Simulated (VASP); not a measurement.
# CaGe2Au2 (I4/mmm) in VASP: single point with r2SCAN

Aim: the single point of CaGe2Au2 with r2SCAN.

Everything below comes from runs of VASP 6.6.1. Logs are shortened: lines on timing, memory, paths and dates and some standing lists are left out, and cuts for length are marked.

### Step 1. The cell of the first run

It takes space group I4/mmm (No. 139, tetragonal). The conventional cell has a = 4.462 Å, b = 4.462 Å, c = 10.304 Å, α = 90.00°, β = 90.00°, γ = 90.00°. Ca (site symmetry 4/mmm) has 10 Ge at 3.39 to 3.91 Å and 8 Au at 3.41 Å and 4 Ca at 4.46 Å within 4.5 Å. Au (site symmetry -4m2) has 4 Ge at 2.60 Å and 4 Au at 3.16 Å and 4 Ca at 3.41 Å within 3.5 Å. Ge (site symmetry 4mm) has 1 Ge at 2.49 Å and 4 Au at 2.60 Å and 4 Ca at 3.39 Å within 3.4 Å.

### Step 2. Single point, r2SCAN

Input file POSCAR:

```
CaGe2Au2
1.0
   -2.2309780000      2.2309780000      5.1518972900
    2.2309780000     -2.2309780000      5.1518972900
    2.2309780000      2.2309780000     -5.1518972900
Ca Au Ge
1 2 2
Direct
    0.0000000000      0.0000000000      0.0000000000
    0.7500000000      0.2500000000      0.5000000000
    0.2500000000      0.7500000000      0.5000000000
    0.3790000000      0.3790000000      0.0000000000
    0.6210000000      0.6210000000      0.0000000000
```

Input file INCAR.step1:

```
SYSTEM = CaGe2Au2
PREC = Accurate
ENCUT = 520
ISMEAR = -1
SIGMA = 0.1
LREAL = .FALSE.
LASPH = .TRUE.
NELM = 80
NBANDS = 38
GGA = PE
ALGO = Normal
EDIFF = 1E-4
LWAVE = .TRUE.
LCHARG = .FALSE.
```

Input file INCAR.step2:

```
SYSTEM = CaGe2Au2
PREC = Accurate
ENCUT = 520
EDIFF = 1E-7
ISMEAR = -1
SIGMA = 0.1
LREAL = .FALSE.
LASPH = .TRUE.
NELM = 80
ALGO = Normal
ISIF = 2
LWAVE = .FALSE.
LCHARG = .TRUE.
METAGGA = R2SCAN
LMIXTAU = .TRUE.
LELF = .TRUE.
LVHAR = .TRUE.
NBANDS = 38
ISTART = 1
```

Input file KPOINTS:

```
regular mesh
0
G
  11 11 11
  0 0 0
```

Potentials or basis: VASP PAW PBE potentials, release 64 (Ca_sv, Au, Ge_d).

The run is started by

```bash
$ cat potpaw_PBE.64/Ca_sv/POTCAR potpaw_PBE.64/Au/POTCAR potpaw_PBE.64/Ge_d/POTCAR > POTCAR
$ cp INCAR.step1 INCAR
$ mpirun -np 1 vasp_std > vasp.out
$ cp INCAR.step2 INCAR
$ mpirun -np 1 vasp_std > vasp.out
```

OUTCAR:

```text
SYSTEM = CaGe2Au2
   PREC = Accurate
   ENCUT = 520
   EDIFF = 1E-7
   ISMEAR = -1
   LREAL = .FALSE.
   LASPH = .TRUE.
   NELM = 80
   ISIF = 2
   METAGGA = R2SCAN
   ISTART = 1

 ion  position               nearest neighbor table
   1  0.000  0.000  0.000-
   2  0.750  0.250  0.500-   5 2.60   4 2.60   4 2.60   5 2.60   3 3.16   3 3.16   3 3.16   3 3.16

   3  0.250  0.750  0.500-   5 2.60   4 2.60   4 2.60   5 2.60   2 3.16   2 3.16   2 3.16   2 3.16

   4  0.379  0.379  0.000-   5 2.49   3 2.60   2 2.60   3 2.60   2 2.60
   5  0.621  0.621  0.000-   4 2.49   2 2.60   3 2.60   2 2.60   3 2.60

  LATTYP: Found a body centered tetragonal cell.
 ALAT       =     4.4619560000
 C/A-ratio  =     2.3092550845

  Lattice vectors:

 A1 = (  -2.2309780000,   2.2309780000,   5.1518972900)
 A2 = (   2.2309780000,  -2.2309780000,   5.1518972900)
 A3 = (   2.2309780000,   2.2309780000,  -5.1518972900)

Analysis of symmetry for initial positions (statically):
=====================================================================
 Subroutine PRICEL returns:
 Original cell was already a primitive cell.

 Routine SETGRP: Setting up the symmetry group for a
 body centered tetragonal supercell.

 Subroutine GETGRP returns: Found 16 space group operations
 (whereof 16 operations were pure point group operations)
 out of a pool of 16 trial point group operations.

The static configuration has the point symmetry D_4h.

Analysis of symmetry for dynamics (positions and initial velocities):
=====================================================================
 Subroutine PRICEL returns:
 Original cell was already a primitive cell.

 Routine SETGRP: Setting up the symmetry group for a
 body centered tetragonal supercell.

 Subroutine GETGRP returns: Found 16 space group operations
 (whereof 16 operations were pure point group operations)
 out of a pool of 16 trial point group operations.

The dynamic configuration has the point symmetry D_4h.

 Subroutine INISYM returns: Found 16 space group operations
 (whereof 16 operations are pure point group operations),
 and found     1 'primitive' translations

----------------------------------------------------------------------------------------

                                     Primitive cell

  volume of cell :     102.5694

  direct lattice vectors                    reciprocal lattice vectors
    -2.230978000  2.230978000  5.151897290     0.000000000  0.224116957  0.097051624
     2.230978000 -2.230978000  5.151897290     0.224116957  0.000000000  0.097051624
[... 94 lines left out ...]
   NSW    =      0    number of steps for IOM
   IBRION =     -1    ionic relax: 0-MD 1-quasi-New 2-CG
   NFREE  =      0    steps in history (QN), initial steepest desc. (CG)
   ISIF   =      2    stress and relaxation
   ISYM   =      2    0-nonsym 1-usesym 2-fastsym
   POTIM  = 0.5000    time-step for ionic-motion
   TEBEG  =    0.0;   TEEND  =   0.0 temperature during run
   PSTRESS=    0.0 pullay stress
   NELECT =      60.0000    total number of electrons
   NUPDOWN=      -1.0000    fix difference up-down
   EMIN   =  10.00;   EMAX   =-10.00  energy-range for DOS
   EFERMI =   0.00;   METHOD = LEGACY
   ISMEAR =    -1;   SIGMA  =   0.10  broadening in eV -4-tet -1-fermi 0-gaus
   EFERMI_NEDOS =   21; number of points for ismear=-14 and -15
   IALGO  =     38    algorithm
   IMIX   =      4    mixing-type and parameters
     AMIX     =   0.40;   BMIX     =  1.00
     AMIX_MAG =   1.60;   BMIX_MAG =  1.00
  volume/ion in A,a.u.               =      20.51       138.43
  Fermi-wavevector in a.u.,A,eV,Ry     =   1.369155  2.587328 25.505288  1.874586
  Thomas-Fermi vector in A             =   2.495056
   LORBIT       =      0    0 simple, 1 ext, 2 COOP (PROOUT), +10 PAW based schemes
   METAGGA = R2SCAN    functional components
   LHFCALC =     F    Hartree Fock is set to
   AEXX    =    0.0000 exact exchange contribution
   IVDW    =     0    specifies the selected vdW correction
   LEPSILON=     F    determine dielectric tensor
   LRPA    =     F    only Hartree local field effects (RPA)
 non-spin polarized calculation
  energy-cutoff  :      520.00
  volume of cell :      102.57
 maximum number of plane-waves:      2807
 NGX is ok and might be reduce to    48
   NGX = 23   NGY = 23   NGZ = 23

 number of electron      59.9999997 magnetization

 Free energy of the ion-electron system (eV)
  ---------------------------------------------------
  ext. energy  EPLUGINS =         0.00000000
  ---------------------------------------------------
  free energy    TOTEN  =      -138.29417259 eV

  energy without entropy =     -138.24655049  energy(sigma->0) =     -138.27036154

 E-fermi :   6.6462     XC(G=0): -11.7963

 val. band max:        6.6417566277   @ k =  -0.4545  -0.4545   0.4545
 cond. band min:       6.6491385802   @ k =  -0.1818   0.1818   0.1818
 fundamental gap:      0.0073819525
 Fermi energy:         6.6462128093

 k-point     1 :       0.0000    0.0000    0.0000
  band No.  band energies     occupation
      1     -36.6639      2.00000
      2     -18.8893      2.00000
      3     -18.8141      2.00000
      4     -18.8141      2.00000
      5     -18.7591      2.00000
      6     -18.7513      2.00000
[... 973 lines left out ...]
     37      11.2708      0.00000
     38      11.8714      0.00000

 [... further k-points ...]

------------------------ aborting loop because EDIFF is reached ----------------------------------------

  FORCE on cell =-STRESS in cart. coord.  units (eV):
  Direction    XX          YY          ZZ          XY          YZ          ZX
  --------------------------------------------------------------------------------------
  -------------------------------------------------------------------------------------
  Total        0.3657233      0.3657233     -0.2862294      0.0000000      0.0000000     -0.0000000
  in kB        5.7127536      5.7127536     -4.4710252      0.0000000      0.0000000     -0.0000000
  external PRESSURE =       2.3181607 kB  Pullay stress =       0.0000000 kB

 VOLUME and BASIS-vectors are now :
 -----------------------------------------------------------------------------
  energy-cutoff  :      520.00
  volume of cell :      102.57
      direct lattice vectors                 reciprocal lattice vectors
    -2.230978000  2.230978000  5.151897290     0.000000000  0.224116957  0.097051624
     2.230978000 -2.230978000  5.151897290     0.224116957  0.000000000  0.097051624
     2.230978000  2.230978000 -5.151897290     0.224116957  0.224116957  0.000000000

 POSITION                                       TOTAL-FORCE (eV/Angst)
 -----------------------------------------------------------------------------------
      0.00000      0.00000      0.00000         0.000000      0.000000     -0.000000
      0.00000      2.23098      2.57595         0.000000      0.000000     -0.000000
      2.23098      0.00000      2.57595         0.000000      0.000000     -0.000000
      0.00000      0.00000      3.90514         0.000000      0.000000      0.400144
      0.00000      0.00000      6.39866        -0.000000     -0.000000     -0.400144
 -----------------------------------------------------------------------------------
    total drift:                                0.000000     -0.000000      0.000000

  FREE ENERGIE OF THE ION-ELECTRON SYSTEM (eV)
  ---------------------------------------------------
  free  energy   TOTEN  =      -138.2941725940 eV

  energy  without entropy=     -138.2465504921  energy(sigma->0) =     -138.27036154
```

It took 39 min on 1 thread of AMD EPYC 9R45 (Zen 5), shared host; peak memory 0.66 GiB.

What came out:

```
Free energy            : -138.2942 eV
Pressure               : 0.2 GPa
Largest force          : 0.400 eV/Å
Band gap on the k mesh : zero (bands 30 and 31 overlap by 2.90 eV)
```

Forces on the atoms (eV/Å):
```
Ca   0.000  0.000  0.000
Au   0.000  0.000  0.000
Au   0.000  0.000  0.000
Ge   0.000  0.000  0.400
Ge   0.000  0.000 -0.400
```

Caveat: the PAW data sets were made with another functional, which shifts forces and pressure a little; spin-orbit coupling is left out, which moves the levels of the heavy elements.
